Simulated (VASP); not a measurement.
# CdAu (P-6m2) in VASP: a series of runs

Runs on CdAu. Level: PBEsol. Tasks: single point.

Everything below comes from runs of VASP 6.6.1. Logs are shortened: lines on timing, memory, paths and dates and some standing lists are left out, and cuts for length are marked.

## 1. The cell of the first run

The structure is hexagonal, space group P-6m2 (No. 187). The conventional cell has a = 2.928 Å, b = 2.928 Å, c = 4.233 Å, α = 90.00°, β = 90.00°, γ = 120.00°. Within 3.6 Å of Cd (site symmetry -6m2) lie 6 Au at 2.71 Å and 6 Cd at 2.93 Å. Au (site symmetry -6m2) has 6 Cd at 2.71 Å and 6 Au at 2.93 Å within 3.6 Å.

## 2. Single point, PBEsol

Input file INCAR:

```
ALGO = Normal
EDIFF = 1E-6
ENCUT = 630
GGA = PS
GGA_COMPAT = False
ISIF = 2
ISMEAR = 0
LASPH = True
LCHARG = False
LREAL = False
LWAVE = False
NBANDS = 26
NELM = 120
PREC = Accurate
SIGMA = 0.15
```

Input file KPOINTS:

```
k-points
0
Gamma
  18 18 10
```

Input file POSCAR:

```
CdAu
1.0
    2.9279000000      0.0000000000      0.0000000000
   -1.4639500000      2.5356357797      0.0000000000
    0.0000000000      0.0000000000      4.2334000000
Cd Au
1 1
Direct
    0.0000000000      0.0000000000      0.0000000000
    0.3333333333      0.6666666667      0.5000000000
```

Potentials or basis: VASP PAW PBE potentials, release 64 (Cd_sv_GW, Au_sv_GW).

Launch:

```
$ cat potpaw_PBE.64/Cd_sv_GW/POTCAR potpaw_PBE.64/Au_sv_GW/POTCAR > POTCAR
$ mpirun -np 1 vasp_std > vasp.out
```

OUTCAR:

```text
EDIFF = 1E-6
   ENCUT = 630
   GGA = PS
   ISIF = 2
   ISMEAR = 0
   LASPH = True
   LREAL = False
   NELM = 120
   PREC = Accurate

 ion  position               nearest neighbor table
   1  0.000  0.000  0.000-   2 2.71   2 2.71   2 2.71   2 2.71   2 2.71   2 2.71
   2  0.333  0.667  0.500-   1 2.71   1 2.71   1 2.71   1 2.71   1 2.71   1 2.71

  LATTYP: Found a hexagonal cell.
 ALAT       =     2.9279000000
 C/A-ratio  =     1.4458827146

  Lattice vectors:

 A1 = (   2.9279000000,   0.0000000000,   0.0000000000)
 A2 = (  -1.4639500000,   2.5356357797,   0.0000000000)
 A3 = (   0.0000000000,   0.0000000000,   4.2334000000)

Analysis of symmetry for initial positions (statically):
=====================================================================
 Subroutine PRICEL returns:
 Original cell was already a primitive cell.

 Routine SETGRP: Setting up the symmetry group for a
 hexagonal supercell.

 Subroutine GETGRP returns: Found 12 space group operations
 (whereof 12 operations were pure point group operations)
 out of a pool of 24 trial point group operations.

The static configuration has the point symmetry D_3h.

Analysis of symmetry for dynamics (positions and initial velocities):
=====================================================================
 Subroutine PRICEL returns:
 Original cell was already a primitive cell.

 Routine SETGRP: Setting up the symmetry group for a
 hexagonal supercell.

 Subroutine GETGRP returns: Found 12 space group operations
 (whereof 12 operations were pure point group operations)
 out of a pool of 24 trial point group operations.

The dynamic configuration has the point symmetry D_3h.

 Subroutine INISYM returns: Found 12 space group operations
 (whereof 12 operations are pure point group operations),
 and found     1 'primitive' translations

----------------------------------------------------------------------------------------

                                     Primitive cell

  volume of cell :      31.4291

  direct lattice vectors                    reciprocal lattice vectors
     2.927900000  0.000000000  0.000000000     0.341541719  0.197189204  0.000000000
    -1.463950000  2.535635780  0.000000000     0.000000000  0.394378407  0.000000000
     0.000000000  0.000000000  4.233400000     0.000000000  0.000000000  0.236216752

  length of vectors
[... 71 lines left out ...]
   NGXF,Y,Z  is equivalent  to a cutoff of  27.25, 27.25, 28.27 a.u.
 SYSTEM =  unknown system
   PREC   = accura    normal or accurate (medium, high low for compatibility)
   ISTART =      0    job   : 0-new  1-cont  2-samecut
   ICHARG =      2    charge: 1-file 2-atom 10-const
   ISPIN  =      1    spin polarized calculation?
   LNONCOLLINEAR =      F non collinear calculations
   LSORBIT =      F    spin-orbit coupling
   LASPH  =      T    aspherical Exc in radial PAW
   ENCUT  =  630.0 eV  46.30 Ry    6.80 a.u.   5.99  5.99  8.66*2*pi/ulx,y,z
   NELM   =    120;   NELMIN=  2; NELMDL= -5     # of ELM steps
   EDIFF  = 0.1E-05   stopping-criterion for ELM
   LREAL  =      F    real-space projection
   EDIFFG = 0.1E-04   stopping-criterion for IOM
   NSW    =      0    number of steps for IOM
   IBRION =     -1    ionic relax: 0-MD 1-quasi-New 2-CG
   NFREE  =      0    steps in history (QN), initial steepest desc. (CG)
   ISIF   =      2    stress and relaxation
   ISYM   =      2    0-nonsym 1-usesym 2-fastsym
   POTIM  = 0.5000    time-step for ionic-motion
   TEBEG  =    0.0;   TEEND  =   0.0 temperature during run
   PSTRESS=    0.0 pullay stress
   NELECT =      39.0000    total number of electrons
   NUPDOWN=      -1.0000    fix difference up-down
   EMIN   =  10.00;   EMAX   =-10.00  energy-range for DOS
   EFERMI =   0.00;   METHOD = LEGACY
   ISMEAR =     0;   SIGMA  =   0.15  broadening in eV -4-tet -1-fermi 0-gaus
   EFERMI_NEDOS =   21; number of points for ismear=-14 and -15
   IALGO  =     38    algorithm
   IMIX   =      4    mixing-type and parameters
     AMIX     =   0.40;   BMIX     =  1.00
     AMIX_MAG =   1.60;   BMIX_MAG =  1.00
  volume/ion in A,a.u.               =      15.71       106.05
  Fermi-wavevector in a.u.,A,eV,Ry     =   1.759215  3.324434 42.107815  3.094837
  Thomas-Fermi vector in A             =   2.828221
   LORBIT       =      0    0 simple, 1 ext, 2 COOP (PROOUT), +10 PAW based schemes
   GGA     = PS    functional components
   LHFCALC =     F    Hartree Fock is set to
   AEXX    =    0.0000 exact exchange contribution
   IVDW    =     0    specifies the selected vdW correction
   LEPSILON=     F    determine dielectric tensor
   LRPA    =     F    only Hartree local field effects (RPA)
 non-spin polarized calculation
 Gauss-broadening in eV      SIGMA  =   0.15
  energy-cutoff  :      630.00
  volume of cell :       31.43
 maximum number of plane-waves:      1155
 NGX is ok and might be reduce to    24
   NGX = 11   NGY = 11   NGZ = 17

 number of electron      38.9999988 magnetization

 Free energy of the ion-electron system (eV)
  ---------------------------------------------------
  ext. energy  EPLUGINS =         0.00000000
  ---------------------------------------------------
  free energy    TOTEN  =        -4.41785190 eV

  energy without entropy =       -4.41149872  energy(sigma->0) =       -4.41467531

 E-fermi :  10.1799     XC(G=0): -13.7089

 val. band max:       10.1710568426   @ k =   0.3889   0.2222   0.2000
 cond. band min:      10.1896300399   @ k =   0.3333   0.3333   0.2000
 fundamental gap:      0.0185731973
 Fermi energy:        10.1798840846

 k-point     1 :       0.0000    0.0000    0.0000
  band No.  band energies     occupation
      1     -96.3425      2.00000
      2     -93.0306      2.00000
      3     -54.1002      2.00000
      4     -54.0891      2.00000
      5     -54.0891      2.00000
      6     -47.7275      2.00000
[... 685 lines left out ...]
     25      21.3254      0.00000
     26      23.9441      0.00000

 [... further k-points ...]
[... 5 lines left out ...]
  --------------------------------------------------------------------------------------
  -------------------------------------------------------------------------------------
  Total        4.9198170      4.9198170      6.9557352      0.0000000      0.0000000      0.0000000
  in kB      250.7997574    250.7997574    354.5856907      0.0000000      0.0000000      0.0000000
  external PRESSURE =     285.3950685 kB  Pullay stress =       0.0000000 kB

 VOLUME and BASIS-vectors are now :
 -----------------------------------------------------------------------------
  energy-cutoff  :      630.00
  volume of cell :       31.43
      direct lattice vectors                 reciprocal lattice vectors
     2.927900000  0.000000000  0.000000000     0.341541719  0.197189204  0.000000000
    -1.463950000  2.535635780  0.000000000     0.000000000  0.394378407  0.000000000
     0.000000000  0.000000000  4.233400000     0.000000000  0.000000000  0.236216752

 POSITION                                       TOTAL-FORCE (eV/Angst)
 -----------------------------------------------------------------------------------
      0.00000      0.00000      0.00000        -0.000000      0.000000      0.000000
     -0.00000      1.69042      2.11670         0.000000     -0.000000      0.000000
 -----------------------------------------------------------------------------------
    total drift:                                0.000001     -0.000000     -0.000000

  FREE ENERGIE OF THE ION-ELECTRON SYSTEM (eV)
  ---------------------------------------------------
  free  energy   TOTEN  =        -4.4178518991 eV

  energy  without entropy=       -4.4114987170  energy(sigma->0) =       -4.41467531
```

OSZICAR:

```text
N       E                     dE             d eps       ncg     rms          rms(c)
DAV:   1     0.104206478160E+04    0.10421E+04   -0.24525E+04 12776   0.290E+03
DAV:   2     0.130405049048E+03   -0.91166E+03   -0.88103E+03 11834   0.102E+03
DAV:   3     0.237828233053E+01   -0.12803E+03   -0.12194E+03 17454   0.466E+02
DAV:   4    -0.588183532531E+01   -0.82601E+01   -0.82040E+01 19032   0.132E+02
DAV:   5    -0.617431010911E+01   -0.29247E+00   -0.29238E+00 18678   0.229E+01    0.482E+01
DAV:   6    -0.449431500916E+01    0.16800E+01   -0.80218E+00 20526   0.472E+01    0.232E+01
DAV:   7    -0.442897193128E+01    0.65343E-01   -0.55145E-01 21288   0.198E+01    0.995E+00
DAV:   8    -0.441868726516E+01    0.10285E-01   -0.49505E-02 17970   0.410E+00    0.155E+00
DAV:   9    -0.441794507521E+01    0.74219E-03   -0.64075E-03 18356   0.229E+00    0.371E-01
DAV:  10    -0.441788818622E+01    0.56889E-04   -0.10528E-03 18408   0.714E-01    0.202E-01
DAV:  11    -0.441785153799E+01    0.36648E-04   -0.17593E-04 19624   0.380E-01    0.107E-02
DAV:  12    -0.441785239022E+01   -0.85223E-06   -0.12806E-05 15682   0.432E-02    0.163E-02
DAV:  13    -0.441785189908E+01    0.49114E-06   -0.90644E-07  8568   0.302E-02
   1 F= -.44178519E+01 E0= -.44146753E+01  d E =-.635318E-02
```

stdout:

```text
POSCAR found type information on POSCAR CdAu
 POSCAR found :  2 types and       2 ions
 scaLAPACK will be used
 -----------------------------------------------------------------------------
|                                                                             |
|                                                                             |
|     You enforced a specific xc type in the INCAR file but a different       |
|     I HOPE YOU KNOW WHAT YOU ARE DOING!                                     |
|                                                                             |
 -----------------------------------------------------------------------------

 LDA part: xc-table for (Slater+PW92), standard interpolation
 POSCAR, INCAR and KPOINTS ok, starting setup
 FFT: planning ... GRIDC
 FFT: planning ... GRID_SOFT
 FFT: planning ... GRID
 WAVECAR not read
 entering main loop
```

Wall time 3 min (1 thread of Intel Xeon Platinum 8259CL at 2.50GHz (Skylake/Cascade Lake), shared host); peak memory 0.4 GiB.

What came out:

```yaml
Free_energy: -4.4179 eV
Pressure: 28.5 GPa
Band_gap_on_the_k_mesh: zero (an odd number of electrons rules out a gap without spin polarisation)
```

Levels at points of the mesh, in eV from the Fermi level:
```
           k point  band 17  band 18  band 19  band 20  band 21  band 22  band 23  band 24
(0.00, 0.00, 0.00)    -5.26    -3.90    -3.90    -1.56     3.42    12.96    15.09    15.09
(0.50, 0.00, 0.00)    -3.89    -2.82    -2.77    -0.31     5.81     6.24     7.41     8.16
(0.00, 0.00, 0.50)    -4.98    -4.98    -3.95    -3.95    11.64    12.86    13.74    13.91
(0.50, 0.00, 0.50)    -4.13    -2.81    -2.02    -1.04     2.14     2.88    11.40    11.74
```

Caveat: the stress differs along the axes, from 25 to 35 GPa; the PAW data sets were made with another functional, which shifts forces and pressure a little; spin-orbit coupling is left out, which moves the levels of the heavy elements.

## 3. Single point, PBEsol

This run uses another cell than the first one, of 19.08 Å³/atom.

Input file INCAR:

```
PREC = Accurate
ENCUT = 630
EDIFF = 1E-6
ISMEAR = 0
SIGMA = 0.15
LREAL = F
LASPH = T
NELM = 120
ALGO = Normal
ISIF = 2
LWAVE = F
LCHARG = F
GGA = PS
NBANDS = 26
GGA_COMPAT = F
```

Input file KPOINTS:

```
Automatic mesh
0
Gamma
  18 18 10
```

Input file POSCAR:

```
CdAu
1.0
    3.1803000000      0.0000000000      0.0000000000
   -1.5901500000      2.7542205917      0.0000000000
    0.0000000000      0.0000000000      4.3561000000
Cd Au
1 1
Direct
    0.0000000000      0.0000000000      0.0000000000
    0.3333333333      0.6666666667      0.5000000000
```

Potentials or basis: VASP PAW PBE potentials, release 64 (Cd_sv_GW, Au_sv_GW).

Launch:

```
$ cat potpaw_PBE.64/Cd_sv_GW/POTCAR potpaw_PBE.64/Au_sv_GW/POTCAR > POTCAR
$ mpirun -np 1 vasp_std > vasp.out
```

OUTCAR:

```text
PREC = Accurate
   ENCUT = 630
   EDIFF = 1E-6
   ISMEAR = 0
   LREAL = F
   LASPH = T
   NELM = 120
   ISIF = 2
   GGA = PS

 ion  position               nearest neighbor table
   1  0.000  0.000  0.000-   2 2.85   2 2.85   2 2.85   2 2.85   2 2.85   2 2.85
   2  0.333  0.667  0.500-   1 2.85   1 2.85   1 2.85   1 2.85   1 2.85   1 2.85

  LATTYP: Found a hexagonal cell.
 ALAT       =     3.1803000000
 C/A-ratio  =     1.3697135490

  Lattice vectors:

[... 188 lines left out ...]
      1     -98.5256      2.00000
      2     -95.3282      2.00000
      3     -56.4015      2.00000
      4     -56.4015      2.00000
      5     -56.3865      2.00000
      6     -49.8739      2.00000
[... 685 lines left out ...]
     25      17.4590      0.00000
     26      20.5287      0.00000

 [... further k-points ...]
[... 5 lines left out ...]
  --------------------------------------------------------------------------------------
  -------------------------------------------------------------------------------------
  Total       -0.7056880     -0.7056880     -0.0927088      0.0000000      0.0000000      0.0000000
  in kB      -29.6318440    -29.6318440     -3.8928419      0.0000000      0.0000000      0.0000000
  external PRESSURE =     -21.0521767 kB  Pullay stress =       0.0000000 kB

 VOLUME and BASIS-vectors are now :
 -----------------------------------------------------------------------------
  energy-cutoff  :      630.00
  volume of cell :       38.16
      direct lattice vectors                 reciprocal lattice vectors
     3.180300000  0.000000000  0.000000000     0.314435745  0.181539562  0.000000000
    -1.590150000  2.754220592  0.000000000     0.000000000  0.363079124  0.000000000
     0.000000000  0.000000000  4.356100000     0.000000000  0.000000000  0.229563141

 POSITION                                       TOTAL-FORCE (eV/Angst)
 -----------------------------------------------------------------------------------
      0.00000      0.00000      0.00000        -0.000000      0.000000      0.000000
     -0.00000      1.83615      2.17805         0.000000     -0.000000      0.000000
 -----------------------------------------------------------------------------------
    total drift:                                0.000001     -0.000000     -0.000000

  FREE ENERGIE OF THE ION-ELECTRON SYSTEM (eV)
  ---------------------------------------------------
  free  energy   TOTEN  =        -4.8056052390 eV

  energy  without entropy=       -4.7982054152  energy(sigma->0) =       -4.80190533
```

stdout:

```text
POSCAR found type information on POSCAR CdAu
 POSCAR found :  2 types and       2 ions
 scaLAPACK will be used
 -----------------------------------------------------------------------------
|                                                                             |
|                                                                             |
|     You enforced a specific xc type in the INCAR file but a different       |
|     I HOPE YOU KNOW WHAT YOU ARE DOING!                                     |
|                                                                             |
 -----------------------------------------------------------------------------

 LDA part: xc-table for (Slater+PW92), standard interpolation
 POSCAR, INCAR and KPOINTS ok, starting setup
 FFT: planning ... GRIDC
 FFT: planning ... GRID_SOFT
 FFT: planning ... GRID
 WAVECAR not read
 entering main loop
```

Run time: 2.5 min. Hardware: 1 thread of Intel Xeon Platinum 8488C (Sapphire Rapids), shared host; peak memory 0.47 GiB.

Results:

```yaml
Free_energy: -4.8056 eV
Pressure: -2.1 GPa
Band_gap_on_the_k_mesh: zero (an odd number of electrons rules out a gap without spin polarisation)
```

Caveat: the PAW data sets were made with another functional, which shifts forces and pressure a little; spin-orbit coupling is left out, which moves the levels of the heavy elements.

[end of part 1 of 2]

The gap in the log of VASP goes by the Fermi energy; the results here count the filled bands.